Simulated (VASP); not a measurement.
# IrO2: input slips in a relaxation and what they do

Some relaxations of IrO2 get a fault in the input on purpose. Which of them show, and how? The starting structure is a measured crystal structure from the Crystallography Open Database. The first relaxation on each setting starts from this cell expanded by 3 % in volume.

Method: Kohn-Sham DFT with plane waves and PAW; PBEsol, in VASP 6.6.1.

The database entry behind the starting cell is an old determination (1926), so it need not match the best structure at ambient conditions.

### 1. Set-up

It takes space group P4_2/mnm (No. 136, tetragonal). Conventional cell: a = 4.499 Å, b = 4.499 Å, c = 3.146 Å, α = 90.00°, β = 90.00°, γ = 90.00°. Ir has 6 O at 1.98 Å nearest. Nearest to O lie 3 Ir at 1.98 Å. Farther neighbours and most contacts between anions are not listed.

Structure file:

```
Ir O
1.0
     4.49900    0.00000    0.00000
     0.00000    4.49900    0.00000
     0.00000    0.00000    3.14600
Ir O
2 4
Direct
  0.50000 0.50000 0.50000
  0.00000 0.00000 0.00000
  0.81100 0.18900 0.50000
  0.68900 0.68900 0.00000
  0.18900 0.81100 0.50000
  0.31100 0.31100 0.00000
```

### 2. Reference relaxation

This run starts from the cell of an earlier relaxation, which isn't shown; the restart sets up the plane waves anew.

INCAR reads:

```
SYSTEM = IrO2
PREC = Accurate
ENCUT = 520
EDIFF = 1E-06
NELM = 100
ISMEAR = 1
SIGMA = 0.15
LREAL = .FALSE.
ALGO = Normal
GGA = PS
NBANDS = 27
LASPH = .TRUE.
LORBIT = 11
LWAVE = .FALSE.
LCHARG = .FALSE.
KPAR = 8
IBRION = 2
NSW = 50
ISIF = 3
EDIFFG = -0.006
```

POSCAR reads:

```
IrO2
1.0
    4.4845219417      0.0000000000      0.0000000000
    0.0000000000      4.4845219417      0.0000000000
    0.0000000000      0.0000000000      3.1646677093
Ir O
2 4
Direct
    0.5000000000      0.5000000000      0.5000000000
    0.0000000000      0.0000000000      0.0000000000
    0.8088897793      0.1911102207      0.5000000000
    0.6911102207      0.6911102207      0.0000000000
    0.1911102207      0.8088897793      0.5000000000
    0.3088897793      0.3088897793      0.0000000000
```

KPOINTS reads:

```
Automatic mesh
0
Gamma
8 8 10
0 0 0
```

Potentials, in the order of the species: Ir and O (PBE family, release 64).

Run with:

```
mpirun -np 8 vasp_std
```

Output:

```text
[banner, memory and clock lines left out]
running    8 mpi-ranks, on    1 nodes
 distrk:  each k-point on    1 cores,    8 groups
 distr:  one band on    1 cores,    1 groups

 POSCAR found type information on POSCAR IrO
 POSCAR found :  2 types and       6 ions
|                                                                             |
|           W    W    AA    RRRRR   N    N  II  N    N   GGGG   !!!           |
|           W    W   A  A   R    R  NN   N  II  NN   N  G    G  !!!           |
|           W    W  A    A  R    R  N N  N  II  N N  N  G       !!!           |
|           W WW W  AAAAAA  RRRRR   N  N N  II  N  N N  G  GGG   !            |
|           WW  WW  A    A  R   R   N   NN  II  N   NN  G    G                |
|           W    W  A    A  R    R  N    N  II  N    N   GGGG   !!!           |
|                                                                             |
|     For optimal performance we recommend to set                             |
|       NCORE = 2 up to number-of-cores-per-socket                            |
|     NCORE specifies how many cores store one orbital (NPAR=cpu/NCORE).      |
|     This setting can greatly improve the performance of VASP for DFT.       |
|     The default, NCORE=1 might be grossly inefficient on modern             |
|     multi-core architectures or massively parallel machines. Do your        |
|     Unfortunately you need to use the default for GW and RPA                |
|     calculations (for HF NCORE is supported but not extensively tested      |
|     yet).                                                                   |
|                                                                             |

|                                                                             |
|               ----> ADVICE to this user running VASP <----                  |
|                                                                             |
|     You enforced a specific xc type in the INCAR file but a different       |
|     [... a line on the potential file left out ...]
|     I HOPE YOU KNOW WHAT YOU ARE DOING!                                     |
|                                                                             |

 LDA part: xc-table for (Slater+PW92), standard interpolation
 POSCAR, INCAR and KPOINTS ok, starting setup
 FFT: planning ... GRIDC
 FFT: planning ... GRID_SOFT
 FFT: planning ... GRID
 WAVECAR not read
 entering main loop
       N       E                     dE             d eps       ncg     rms          rms(c)
DAV:   1     0.457462660157E+03    0.45746E+03   -0.21366E+04  4860   0.155E+03
DAV:   2    -0.769997187494E+00   -0.45823E+03   -0.44247E+03  4917   0.443E+02
DAV:   3    -0.509456935324E+02   -0.50176E+02   -0.48383E+02  6513   0.149E+02
DAV:   4    -0.528296710583E+02   -0.18840E+01   -0.18689E+01  5758   0.284E+01
DAV:   5    -0.528728113725E+02   -0.43140E-01   -0.43111E-01  6226   0.452E+00    0.488E+01
DAV:   6    -0.462921413200E+02    0.65807E+01   -0.33258E+01  7238   0.563E+01    0.213E+01
DAV:   7    -0.456959857473E+02    0.59616E+00   -0.45172E+00  7316   0.269E+01    0.149E+01
DAV:   8    -0.455636884794E+02    0.13230E+00   -0.53660E-01  7410   0.869E+00    0.691E-01
DAV:   9    -0.455592848503E+02    0.44036E-02   -0.34033E-02  5162   0.134E+00    0.410E-01
DAV:  10    -0.455571020737E+02    0.21828E-02   -0.10091E-02  6152   0.107E+00    0.334E-01
DAV:  11    -0.455569505466E+02    0.15153E-03   -0.99878E-04  6679   0.258E-01    0.701E-02
DAV:  12    -0.455569456293E+02    0.49174E-05   -0.89063E-05  5606   0.766E-02    0.825E-03
DAV:  13    -0.455569452054E+02    0.42388E-06   -0.62377E-06  5980   0.310E-02
   1 F= -.45556945E+02 E0= -.45557679E+02  d E =-.455569E+02
 curvature:   0.00 expect dE= 0.000E+00 dE for cont linesearch  0.000E+00
 trial: gam= 0.00000 g(F)=  0.936E-06 g(S)=  0.667E-05 ort = 0.000E+00 (trialstep = 0.100E+01)
 search vector abs. value=  0.761E-05
 reached required accuracy - stopping structural energy minimisation
```

Wall time 44 s (8 MPI ranks of AMD EPYC 7R43, shared host); peak memory 1.9 GiB; 5.6 min of CPU time.

Lines that name or quote the potential files are left out of all logs, and their timing lines are given in words.

Parts of OUTCAR (step 2):

```text
ion  position               nearest neighbor table
   1  0.500  0.500  0.500-   3 1.96   5 1.96   4 1.99   6 1.99   4 1.99   6 1.99
   2  0.000  0.000  0.000-   4 1.96   6 1.96   5 1.99   3 1.99   3 1.99   5 1.99
   3  0.809  0.191  0.500-   1 1.96   2 1.99   2 1.99
   4  0.691  0.691  0.000-   2 1.96   1 1.99   1 1.99
   5  0.191  0.809  0.500-   1 1.96   2 1.99   2 1.99
   6  0.309  0.309  0.000-   2 1.96   1 1.99   1 1.99

  LATTYP: Found a simple tetragonal cell.
 ALAT       =     4.4845219417
 C/A-ratio  =     0.7056867489

 Subroutine GETGRP returns: Found 16 space group operations
 (whereof  8 operations were pure point group operations)

The static configuration has the point symmetry D_2h.
 The point group associated with its full space group is D_4h.

 Found     90 irreducible k-points:

   k-points           NKPTS =     90   k-points in BZ     NKDIM =     90   number of bands    NBANDS=     27

   dimension x,y,z NGX =    36 NGY =   36 NGZ =   24
   dimension x,y,z NGXF=    72 NGYF=   72 NGZF=   48

   ENCUT  =  520.0 eV  38.22 Ry    6.18 a.u.   8.34  8.34  5.88*2*pi/ulx,y,z

   NELECT =      42.0000    total number of electrons

 k-points in reciprocal lattice and weights: Automatic mesh
   0.00000000  0.00000000  0.00000000       0.002
   0.12500000  0.00000000  0.00000000       0.006
   0.25000000  0.00000000  0.00000000       0.006
   0.37500000  0.00000000  0.00000000       0.006
   0.50000000  0.00000000  0.00000000       0.003
   0.12500000  0.12500000  0.00000000       0.006
   0.25000000  0.12500000  0.00000000       0.013
   0.37500000  0.12500000  0.00000000       0.013
   0.50000000  0.12500000  0.00000000       0.006
[...]
0.50000000  0.37500000  0.50000000       0.006
   0.50000000  0.50000000  0.50000000       0.002

 average (electrostatic) potential at core
       1 -53.2873       2 -53.2873       3 -70.5268       4 -70.5268       5 -70.5268
       6 -70.5268

 E-fermi :   6.1705

 k-point     1 :       0.0000    0.0000    0.0000
  band No.  band energies     occupation
    ...
     17       3.6747      2.00000
     18       3.6747      2.00000
     19       3.7764      2.00000
     20       3.8410      2.00000
     21       3.9349      2.00000
     22       6.9013     -0.00000
     23       7.4272     -0.00000
     24      10.2938      0.00000
     25      10.3423      0.00000
     26      10.3423      0.00000
    ...

 k-point     2 :       0.1250    0.0000    0.0000
  band No.  band energies     occupation
    ...
     17       3.7670      2.00000
     18       3.8240      2.00000
     19       3.9805      2.00000
     20       4.1258      2.00000
     21       4.1690      2.00000
     22       7.1629     -0.00000
     23       7.3143     -0.00000
     24      10.2452      0.00000
     25      10.2711      0.00000
     26      10.5797      0.00000
    ...

 k-point     3 :       0.2500    0.0000    0.0000
  band No.  band energies     occupation
    ...
     17       4.0614      2.00000
     18       4.1859      2.00000
     19       4.4327      2.00000
     20       4.4646      2.00000
     21       4.6654      2.00000
     22       6.9240     -0.00000
     23       7.9162     -0.00000
     24      10.0127      0.00000
     25      10.0846      0.00000
     26      11.2491      0.00000
    ...

  Total       -0.0165718     -0.0165718     -0.0167544      0.0000000      0.0000000      0.0000000
  in kB       -0.4171756     -0.4171756     -0.4217735      0.0000000      0.0000000      0.0000000
  external PRESSURE =      -0.4187083 kB  Pullay stress =       0.0000000 kB

  energy-cutoff  :      520.00
  volume of cell :       63.64
      direct lattice vectors                 reciprocal lattice vectors
     4.484521942  0.000000000  0.000000000     0.222989209  0.000000000  0.000000000
     0.000000000  4.484521942  0.000000000     0.000000000  0.222989209  0.000000000
     0.000000000  0.000000000  3.164667709     0.000000000  0.000000000  0.315988942

 POSITION                                       TOTAL-FORCE (eV/Angst)
 -----------------------------------------------------------------------------------
      2.24226      2.24226      1.58233        -0.000000     -0.000000     -0.000000
      0.00000      0.00000      0.00000        -0.000000     -0.000000     -0.000000
      3.62748      0.85704      1.58233        -0.001557      0.001557      0.000000
      3.09930      3.09930      0.00000         0.001557      0.001557      0.000000
      0.85704      3.62748      1.58233         0.001557     -0.001557     -0.000000
      1.38522      1.38522      0.00000        -0.001557     -0.001557     -0.000000
 -----------------------------------------------------------------------------------
    total drift:                                0.000000     -0.000000      0.000000

  FREE ENERGIE OF THE ION-ELECTRON SYSTEM (eV)
  ---------------------------------------------------
  free  energy   TOTEN  =       -45.5569452054 eV

  energy  without entropy=      -45.5591458813  energy(sigma->0) =      -45.55767876

 reached required accuracy - stopping structural energy minimisation

 total charge
# of ion       s       p       d       tot
------------------------------------------
    1        0.631   0.844   6.896   8.370
    2        0.631   0.844   6.896   8.370
    3        1.548   3.443   0.000   4.991
    4        1.548   3.443   0.000   4.991
    5        1.548   3.443   0.000   4.991
    6        1.548   3.443   0.000   4.991
--------------------------------------------------
tot          7.453  15.458  13.791  36.703

[... 3 further parts left out ...]
```

This run has no spin polarisation, although Ir can carry a moment. The PAW data sets were made with PBE, which is usual practice but a small mismatch for other functionals. The run keeps the 16 symmetry operations of its start, so it cannot find a distortion of lower symmetry.

The reference relaxation ends at 10.607 Å³ an atom.

### 3. Relaxation with the cell held fixed (ISIF = 2)

A slip made on purpose: the cell held fixed (ISIF = 2). Against step 2 the input has ISIF = 2 (also changed: NELM).

INCAR: that of step 2 with these lines changed.

```diff
@@ -4,3 +4,3 @@
 EDIFF = 1E-06
-NELM = 100
+NELM = 60
 ISMEAR = 1
@@ -18,3 +18,3 @@
 NSW = 50
-ISIF = 3
+ISIF = 2
 EDIFFG = -0.006
```

POSCAR reads:

```
IrO2
1.0
    4.5435474516      0.0000000000      0.0000000000
    0.0000000000      4.5435474516      0.0000000000
    0.0000000000      0.0000000000      3.1771505407
Ir O
2 4
Direct
    0.5000000000      0.5000000000      0.5000000000
    0.0000000000      0.0000000000      0.0000000000
    0.8110000000      0.1890000000      0.5000000000
    0.6890000000      0.6890000000      0.0000000000
    0.1890000000      0.8110000000      0.5000000000
    0.3110000000      0.3110000000      0.0000000000
```

KPOINTS is that of step 2.

Run with:

```
mpirun -np 8 vasp_std
```

Output:

```text
[banner, memory and clock lines left out]
running    8 mpi-ranks, on    1 nodes
[...]
[... a notice as in an earlier step ...]

 [... a notice as in an earlier step ...]

 LDA part: xc-table for (Slater+PW92), standard interpolation
 POSCAR, INCAR and KPOINTS ok, starting setup
[...]
entering main loop
       N       E                     dE             d eps       ncg     rms          rms(c)
DAV:   1     0.456061558091E+03    0.45606E+03   -0.21445E+04  4868   0.155E+03
DAV:   2    -0.163810558001E-01   -0.45608E+03   -0.43994E+03  4926   0.437E+02
DAV:   3    -0.509483988392E+02   -0.50932E+02   -0.49084E+02  6632   0.150E+02
DAV:   4    -0.528351743010E+02   -0.18868E+01   -0.18698E+01  5680   0.285E+01
[...]
DAV:  11    -0.454933220136E+02    0.16469E-03   -0.11279E-03  6225   0.258E-01    0.704E-02
DAV:  12    -0.454933222951E+02   -0.28151E-06   -0.88631E-05  5607   0.784E-02    0.100E-02
DAV:  13    -0.454933214081E+02    0.88695E-06   -0.73769E-06  6129   0.361E-02
[...]
DAV:   5    -0.455062604867E+02   -0.27659E-04   -0.48490E-04  5631   0.172E-01    0.328E-02
DAV:   6    -0.455062500222E+02    0.10465E-04   -0.16954E-05  5931   0.400E-02    0.129E-02
DAV:   7    -0.455062497775E+02    0.24473E-06   -0.69426E-06  4666   0.188E-02
   2 F= -.45506250E+02 E0= -.45507014E+02  d E =-.129284E-01
 trial-energy change:   -0.012928  1 .order   -0.012880   -0.043395    0.017635
 step:   0.7110(harm=  0.7110)  dis= 0.01150  next Energy=   -45.508749 (dE=-0.154E-01)
[...]
N       E                     dE             d eps       ncg     rms          rms(c)
DAV:   1    -0.455066962757E+02   -0.44625E-03   -0.94178E-01  4860   0.695E+00    0.279E-01
DAV:   2    -0.455088995433E+02   -0.22033E-02   -0.22798E-02  6233   0.119E+00    0.215E-01
DAV:   3    -0.455088412854E+02    0.58258E-04   -0.20943E-04  5887   0.116E-01    0.146E-01
DAV:   4    -0.455088001812E+02    0.41104E-04   -0.13497E-04  6140   0.107E-01    0.124E-02
DAV:   5    -0.455088029673E+02   -0.27862E-05   -0.39894E-05  5122   0.432E-02    0.909E-03
DAV:   6    -0.455088023632E+02    0.60419E-06   -0.85856E-07  2931   0.936E-03
   3 F= -.45508802E+02 E0= -.45509562E+02  d E =-.154810E-01
[...]
reached required accuracy - stopping structural energy minimisation
```

Wall time 83 s (8 MPI ranks); peak memory 1.9 GiB; 11 min of CPU time.

Parts of OUTCAR (step 3):

```text
  Total       -3.3966555     -3.3966555     -3.1854593      0.0000000      0.0000000      0.0000000
  in kB      -82.9724965    -82.9724965    -77.8134580      0.0000000      0.0000000      0.0000000
  external PRESSURE =     -81.2528170 kB  Pullay stress =       0.0000000 kB

 POSITION                                       TOTAL-FORCE (eV/Angst)
 -----------------------------------------------------------------------------------
      2.27177      2.27177      1.58858        -0.000000      0.000000     -0.000000
      0.00000      0.00000      0.00000        -0.000000      0.000000     -0.000000
      3.67331      0.87023      1.58858        -0.000950      0.000950     -0.000000
      3.14201      3.14201      0.00000         0.000950      0.000950     -0.000000
      0.87023      3.67331      1.58858         0.000950     -0.000950     -0.000000
      1.40154      1.40154      0.00000        -0.000950     -0.000950      0.000000
 -----------------------------------------------------------------------------------
    total drift:                                0.000000      0.000000     -0.000000

  FREE ENERGIE OF THE ION-ELECTRON SYSTEM (eV)
  ---------------------------------------------------
  free  energy   TOTEN  =       -45.5088023632 eV

  energy  without entropy=      -45.5110807413  energy(sigma->0) =      -45.50956182

[... 2 parts as in an earlier step ...]

[... 2 further parts left out ...]
[key lines of the parts left out:]
E-fermi :   5.7292
```

With the cell held fixed (ISIF = 2) the cell ends at 10.931 Å³ an atom, +3.05 % from the reference.

### 4. Relaxation with low precision and a small cutoff

A slip made on purpose: low precision and a small cutoff. Against step 2 the input has PREC = Low and ENCUT = 320 (also changed: NELM).

INCAR: that of step 3 with these lines changed.

```diff
@@ -1,4 +1,4 @@
 SYSTEM = IrO2
-PREC = Accurate
-ENCUT = 520
+PREC = Low
+ENCUT = 320
 EDIFF = 1E-06
@@ -18,3 +18,3 @@
 NSW = 50
-ISIF = 2
+ISIF = 3
 EDIFFG = -0.006
```

POSCAR is that of step 3.

KPOINTS is that of step 3.

Run with:

```
mpirun -np 8 vasp_std
```

Output:

```text
[... set-up lines as in an earlier step ...]
 entering main loop
       N       E                     dE             d eps       ncg     rms          rms(c)
DAV:   1     0.312202673169E+03    0.31220E+03   -0.16426E+04  4964   0.104E+03
DAV:   2    -0.203831262888E+02   -0.33259E+03   -0.31960E+03  5090   0.365E+02
DAV:   3    -0.515281311209E+02   -0.31145E+02   -0.30193E+02  6066   0.113E+02
DAV:   4    -0.524858068562E+02   -0.95768E+00   -0.94908E+00  5915   0.207E+01
[...]
DAV:  12    -0.458387928310E+02   -0.18850E-05   -0.10311E-04  5657   0.772E-02    0.277E-02
DAV:  13    -0.458387941169E+02   -0.12859E-05   -0.24717E-06  4759   0.131E-02    0.161E-02
DAV:  14    -0.458387938699E+02    0.24698E-06   -0.53080E-07  2784   0.915E-03
   1 F= -.45838794E+02 E0= -.45839581E+02  d E =-.458388E+02
[... from here on, the cycles between the ionic steps are left out ...]
   2 F= -.34257913E+02 E0= -.34258192E+02  d E =0.115809E+02
   3 F= -.46652490E+02 E0= -.46653060E+02  d E =-.813696E+00
   4 F= -.46666628E+02 E0= -.46667174E+02  d E =-.827834E+00
   5 F= -.46667825E+02 E0= -.46668362E+02  d E =-.829031E+00
   6 F= -.46574351E+02 E0= -.46575261E+02  d E =0.934739E-01
   7 F= -.46710236E+02 E0= -.46710907E+02  d E =-.424105E-01
   8 F= -.46710225E+02 E0= -.46710898E+02  d E =-.423995E-01
   9 F= -.46710952E+02 E0= -.46711650E+02  d E =-.726912E-03
  10 F= -.46711310E+02 E0= -.46711999E+02  d E =-.108571E-02
  11 F= -.46711621E+02 E0= -.46712315E+02  d E =-.310763E-03
  12 F= -.46711899E+02 E0= -.46712590E+02  d E =-.588567E-03
  13 F= -.46711908E+02 E0= -.46712603E+02  d E =-.855889E-05
  14 F= -.46711929E+02 E0= -.46712622E+02  d E =-.297502E-04
[...]
reached required accuracy - stopping structural energy minimisation
```

The job ended after 94 s (8 MPI ranks; peak memory 1 GiB).

From OUTCAR (step 4):

```text
  Total        0.0043446      0.0043446      0.0064056     -0.0000000      0.0000000      0.0000000
  in kB        0.1172159      0.1172159      0.1728223     -0.0000000      0.0000000      0.0000000
  external PRESSURE =       0.1357513 kB  Pullay stress =       0.0000000 kB

 POSITION                                       TOTAL-FORCE (eV/Angst)
 -----------------------------------------------------------------------------------
      2.18088      2.18088      1.56069         0.000000     -0.000000     -0.000000
      0.00000      0.00000      0.00000         0.000000     -0.000000     -0.000000
      3.53192      0.82983      1.56069         0.000536     -0.000536     -0.000000
      3.01071      3.01071      0.00000        -0.000536     -0.000536     -0.000000
      0.82983      3.53192      1.56069        -0.000536      0.000536      0.000000
      1.35105      1.35105      0.00000         0.000536      0.000536      0.000000
 -----------------------------------------------------------------------------------
    total drift:                                0.000000      0.000000      0.000000

  FREE ENERGIE OF THE ION-ELECTRON SYSTEM (eV)
  ---------------------------------------------------
  free  energy   TOTEN  =       -46.7119287605 eV

  energy  without entropy=      -46.7140093225  energy(sigma->0) =      -46.71262228

[... 2 parts as in an earlier step ...]

[... 2 further parts left out ...]
[key lines of the parts left out:]
E-fermi :   7.2295
```

Logs of long relaxations may skip ionic steps without a mark.

With low precision and a small cutoff the cell ends at 9.897 Å³ an atom, -6.69 % from the reference.

(Part 1 of 2 ends here.)

[Lines on the potential files, build, host, timing and source positions are cut from VASP's logs without a mark.]

[Logs are printed without paths, hosts, clocks, repeated set-up lines and the standing remarks that a program may print on its own settings, such as how far it seeks lower states.]

[Hosts, paths, dates, database ids (printed as entryN), source tags and the programs' standing remarks are cut or masked in the printed files.]
